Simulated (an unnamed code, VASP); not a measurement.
# HgBr (Kuzminite) in two plane-wave programs

One calculation is typed for both programs; each brings its own data sets and cutoff. How far apart do they land? The cell is taken from a series of VASP runs on this material, whose earlier steps may have relaxed, scaled or displaced it; both programs get it as it stands.

Calculated with the unnamed code; plane waves, with VASP 6.6.1 beside it; zone-centre phonons at PBEsol with D3(BJ).

## (1) Starting point

The structure is tetragonal, space group I4/mmm (No. 139). The conventional cell has a = 4.454 Å, b = 4.454 Å, c = 11.182 Å, α = 90.00°, β = 90.00°, γ = 90.00°. Hg has 1 Hg at 2.58 Å and 5 Br at 2.59 to 3.18 Å nearest. Nearest to Br lie 5 Hg at 2.59 to 3.18 Å. Farther neighbours and most contacts between anions are not listed.

## (2) the unnamed code: zone-centre phonons, PBEsol with D3(BJ)

The unnamed code runs on its default PAW (the set named soft_2) files.

Second derivatives magnify differences that forces hide, and they need a tight electronic threshold.

Input file input.yaml:

```yaml
crystal:
  lattice:
    - [-2.2270254781, 2.2270254781, 5.5911919538]
    - [2.2270254781, -2.2270254781, 5.5911919538]
    - [2.2270254781, 2.2270254781, -5.5911919538]
  atoms:
    - { symbol: Hg, position: [0.8844463056, 0.8844463056, 0.0] }
    - { symbol: Hg, position: [0.1155536944, 0.1155536944, 0.0] }
    - { symbol: Br, position: [0.6526672306, 0.6526672306, 0.0] }
    - { symbol: Br, position: [0.3473327694, 0.3473327694, 0.0] }
hamiltonian:
  xc: pbesol
  pseudopotentials: { kind: paw }
  dispersion: d3bj
kpoints:
  mp_grid: { grid: [6, 6, 6] }
scf:
  occupations: { method: gaussian, width: 0.03 }
phonons:
  method: dfpt
  qpoints: [[0, 0, 0]]
```

On the command line:

```bash
$ dft run input.yaml --threads 4 --pin off --max-ram 9216MiB --backend cpu --events-out ev --progress --plain --runs-dir out
```

Numbers of over 12 decimals in the logs are rounded to 6 here.

Log:

```text
zone centre: on kpoints.mp_grid the ground state, and the responses unless they are solved on pairs of k-points, stand on 46 of the mesh's 216 k-points, reduced under 4 symmetry operations, with k and −k counted as one. Each operation leaves every solved displacement unchanged or reverses it
Engine: dft, x86_64-unknown-linux-gnu
Pseudopotentials: kind: paw
Pseudopotential: Hg, paw, valence charge 20, recommended cutoff 420 eV (normal), Hg.paw
Pseudopotential: Br, paw, valence charge 7, recommended cutoff 420 eV (normal), Br.paw
Functional definition: PBEsol
  exchange = pbesol_x
  correlation = pbesol_c
Crystal: 4 atoms, lattice volume = 110.921 Å³
Basis set: ecut = 420 eV, 2155 PW (Γ), exchange–correlation on 90×90×90 points (8 copies of the dense FFT grid, shifted against one another)
Bands: 33, of which v1, the nominal top of the filled ones, is band 27 counted from 1 (26 counted from 0)
Symmetry: 16 space group operations
k-points: 46 of 216 (irreducible under 4 space group operations, time reversal used)
Non-local potential: Hg, projectors of the file, l = 0: 3, l = 1: 2, l = 2: 2, l = 3: 1
Non-local potential: Br, projectors of the file, l = 0: 2, l = 1: 2, l = 2: 2
PAW form: soft (Blöchl's): semilocal exchange-correlation on the pseudo side does not see the compensation charge
PAW frozen core: Hg, regenerated for the run's functional, and the local potential with it (the file was generated under x = pbe(κ = 0.804, μ = 0.219515), c = pbe(β = 0.066725))
PAW frozen core: Br, regenerated for the run's functional, and the local potential with it (the file was generated under x = pbe(κ = 0.804, μ = 0.219515), c = pbe(β = 0.066725))
PAW one-centre angular grid: Hg, 590 points (default); XC on 64 Gauss nodes
PAW one-centre angular grid: Br, 110 points (default); XC on 64 Gauss nodes
Initial density: superposition of atomic densities (neutral atoms: chi_scale 0, normalization atom), corrected by the library's trained network
Initial wavefunctions: pseudopotential atomic-orbital guess
Functional: x = pbesol(κ = 0.804, μ = 0.123457), c = pbesol(β = 0.046)
SCF iter   1: F=—  HF=-32811.687317 eV  |F-HF|=—  |Δ(HF+E_count)|=         —  Δρ=2.68e-3  dr2=1.11e-2  ethr=1.77e-3  ⟨swp⟩=7.1  Hψ=6757  notcnv=0  defer=2
preconditioner: auto → Resta (q_TF=auto, 2.420 Å⁻¹)  ε∞=5.1  [insulator: Δε(μ)=1.402 eV  Ē_g=10.781 eV  σ=0.030 eV  W_gap=1.00  n_scr=32 (ndim 8)  ℏωp=21.7 eV  f_vac=0.052  D(μ)=0.00/eV (n_scr^D=0)  ε∞_Penn≈5.1]
SCF iter   2: F=—  HF=-32811.686342 eV  |F-HF|=—  |Δ(HF+E_count)|=   9.76e-4  Δρ=1.36e-3  dr2=3.08e-3  ethr=2.06e-5  ⟨swp⟩=2.5  Hψ=3008  notcnv=0  defer=37
SCF iter   3: F=—  HF=-32811.685735 eV  |F-HF|=—  |Δ(HF+E_count)|=   6.06e-4  Δρ=3.10e-4  dr2=1.16e-4  ethr=5.71e-6  ⟨swp⟩=2.0  Hψ=2322  notcnv=0  defer=37
SCF iter   4: F=—  HF=-32811.685759 eV  |F-HF|=—  |Δ(HF+E_count)|=   2.33e-5  Δρ=1.28e-4  dr2=2.46e-5  ethr=2.14e-7  ⟨swp⟩=2.2  Hψ=2111  notcnv=0  defer=37
SCF iter   5: F=—  HF=-32811.685782 eV  |F-HF|=—  |Δ(HF+E_count)|=   2.30e-5  Δρ=2.98e-5  dr2=1.49e-6  ethr=4.55e-8  ⟨swp⟩=2.0  Hψ=2152  notcnv=0  defer=37
SCF iter   6: F=—  HF=-32811.685864 eV  |F-HF|=—  |Δ(HF+E_count)|=   8.25e-5  Δρ=9.05e-6  dr2=1.11e-7  ethr=2.75e-9  ⟨swp⟩=2.0  Hψ=2321  notcnv=0  defer=37
SCF iter   7: F=—  HF=-32811.685864 eV  |F-HF|=—  |Δ(HF+E_count)|=   1.94e-7  Δρ=1.72e-6  dr2=3.08e-9  ethr=2.05e-10  ⟨swp⟩=2.0  Hψ=2245  notcnv=0  defer=37
SCF iter   8: F=—  HF=-32811.685864 eV  |F-HF|=—  |Δ(HF+E_count)|=   5.08e-9  Δρ=4.17e-7  dr2=3.23e-10  ethr=5.71e-12  ⟨swp⟩=2.0  Hψ=2299  notcnv=0  defer=37
SCF iter   9: F=—  HF=-32811.685864 eV  |F-HF|=—  |Δ(HF+E_count)|=  2.76e-10  Δρ=1.12e-7  dr2=2.51e-11  ethr=1.00e-12  ⟨swp⟩=2.0  Hψ=2228  notcnv=0  defer=37
SCF iter  10: F=-32811.685864 eV  HF=-32811.685864 eV  |F-HF|=1.46e-11  |Δ(HF+E_count)|=  1.46e-11  Δρ=3.10e-8  dr2=1.52e-12  ethr=1.00e-12  ⟨swp⟩=10.6  Hψ=8131  notcnv=0
SCF 1 converged in 10 iterations: F = -32811.685864 eV  dr2 = 1.52e-12
  greatest PAW one-centre occupation: 1.000 electrons in one spin orbital (limit 2), on the Hg atom at site 1 (counted from 0), in its partial waves of l = 0
DFPT response loops at Γ: preconditioner auto → Resta (q_TF=auto, 2.420 Å⁻¹)  ε∞=6.5 (no band partly filled); β = 1.00, the filter's whole step (`scf.mixing.beta` (0.50) is not read by the response loops at its default; to damp them type it under 1.00, their step now; it binds the ground state too); Broyden in place of MSR1
SCF converged after 10 iterations
Free energy (F): -32811.685864 eV
Harris-Foulkes:  -32811.685864 eV  (|F-HF|=1.46e-11)
Internal energy: -32811.685864 eV  (E = F + TS)
E sigma→0 (E₀):  -32811.685864 eV
Fermi energy:    7.991774 eV
--- Per-component energies (eV) ---
  E_band       = -1013.695295
  E_kinetic    = 1474.226094
  E_local      = -7243.248892  (includes V_loc(G=0)·N_el)
  E_nonlocal   = 295.259737
  E_hartree    = 3050.732437
  E_xc         = -959.311256
  E_vxc        = -728.985042  (∫ρ·V_xc dr)
  E_paw        = -24008.193770  (= ΣΔE_a)
  E_vpaw       = -912.413937  (= ΣTr[D̂ρ^β])
  E_aug_tail   = 0.001842  (compensation charges beyond the density's cutoff)
  E_ewald      = -5420.844697
  E_disp       = -1.149203  (pairwise vdW)
  E_core_change = 0.841843  (= ΣΔE_core)
  E_smearing   = -0.000000  (= −TS)
  E_closure    = -0.000000  (closes the sum)
  Σ components = -32811.685864   (vs F -32811.685864, Δ=0.00e0)
--- Band table (eV; the first three rows and the last of 46) ---
  k-point 0: bands = [... 23 lower, 5.1150, 5.1150, 5.5434, 5.5434, 9.8981, 13.2504, 13.2504, 13.8660, ... 2 higher]
  k-point 1: bands = [... 23 lower, 4.9361, 5.4177, 6.1063, 6.6613, 10.1429, 11.4331, 12.4591, 14.1725, ... 2 higher]
  k-point 2: bands = [... 23 lower, 4.5670, 5.0828, 5.8786, 6.3866, 10.2210, 12.0533, 12.3424, 13.3933, ... 2 higher]
  k-point 45: bands = [... 23 lower, 4.5660, 5.8517, 5.8517, 6.3174, 9.2665, 12.0040, 13.4176, 14.7102, ... 2 higher]
--- Phonons (Γ-DFPT): 4 representative perturbations + reference, on 46 of 216 k-points (Σ response iterations 12) ---
  k mesh reduced under 4 symmetry operations, with k and −k counted as one. Each operation leaves every solved displacement unchanged or reverses it
  ASR residual: 6.227e-5 → 0.000e0 eV/Å²; symmetrization residual: 4.813e-6 eV/Å²
  pairwise dispersion correction: d3bj (s6 = 1.0, s8 = 2.9491, a1 = 0.4466, a2_bohr = 6.1742), with the weights of each atom's references fixed at the reference crystal's, and the forces and stress that the weights' published response gives there kept as a pressure on the atom's counted neighbours (hamiltonian.dispersion)
  ASR residual per site (eV/Å²): 6.23e-5 6.23e-5 1.11e-5 1.11e-5
  Γ frequencies (cm⁻¹): 0.00 0.00 0.00 34.17 34.17 58.11 58.11 97.61 97.61 124.09 145.34 202.73
  non-analytic LO–TO correction: not included (Born effective charges unavailable; polar crystals: no LO–TO splitting at Γ)
--- Phonons (arbitrary-q DFPT): 1 explicit q-point ---
  q = [0, 0, 0] (of the zone-centre solve; hermiticity 6.67e-7, symmetrization 1.94e-13): -0.00 -0.00 -0.00 34.17 34.17 58.11 58.11 97.61 97.61 124.09 145.34 202.73
  sum rule: each row above includes the acoustic sum rule's correction from the zone centre's row sums; it moved no ω² by more than (0.29 cm⁻¹)²
```

Elapsed: 20 s, on 4 threads of Intel Xeon Platinum 8488C (Sapphire Rapids), shared host; peak memory 0.95 GiB; 72 s of CPU time.

(Continued in part 2 of 2.)

[Lines on the potential files, build, host, timing and source positions are cut from VASP's logs without a mark.]

[Logs are printed without paths, hosts, clocks, repeated set-up lines and the standing remarks that a program may print on its own settings, such as how far it seeks lower states.]

[Hosts, paths, dates, database ids (printed as entryN), source tags and the programs' standing remarks are cut or masked in the printed files.]
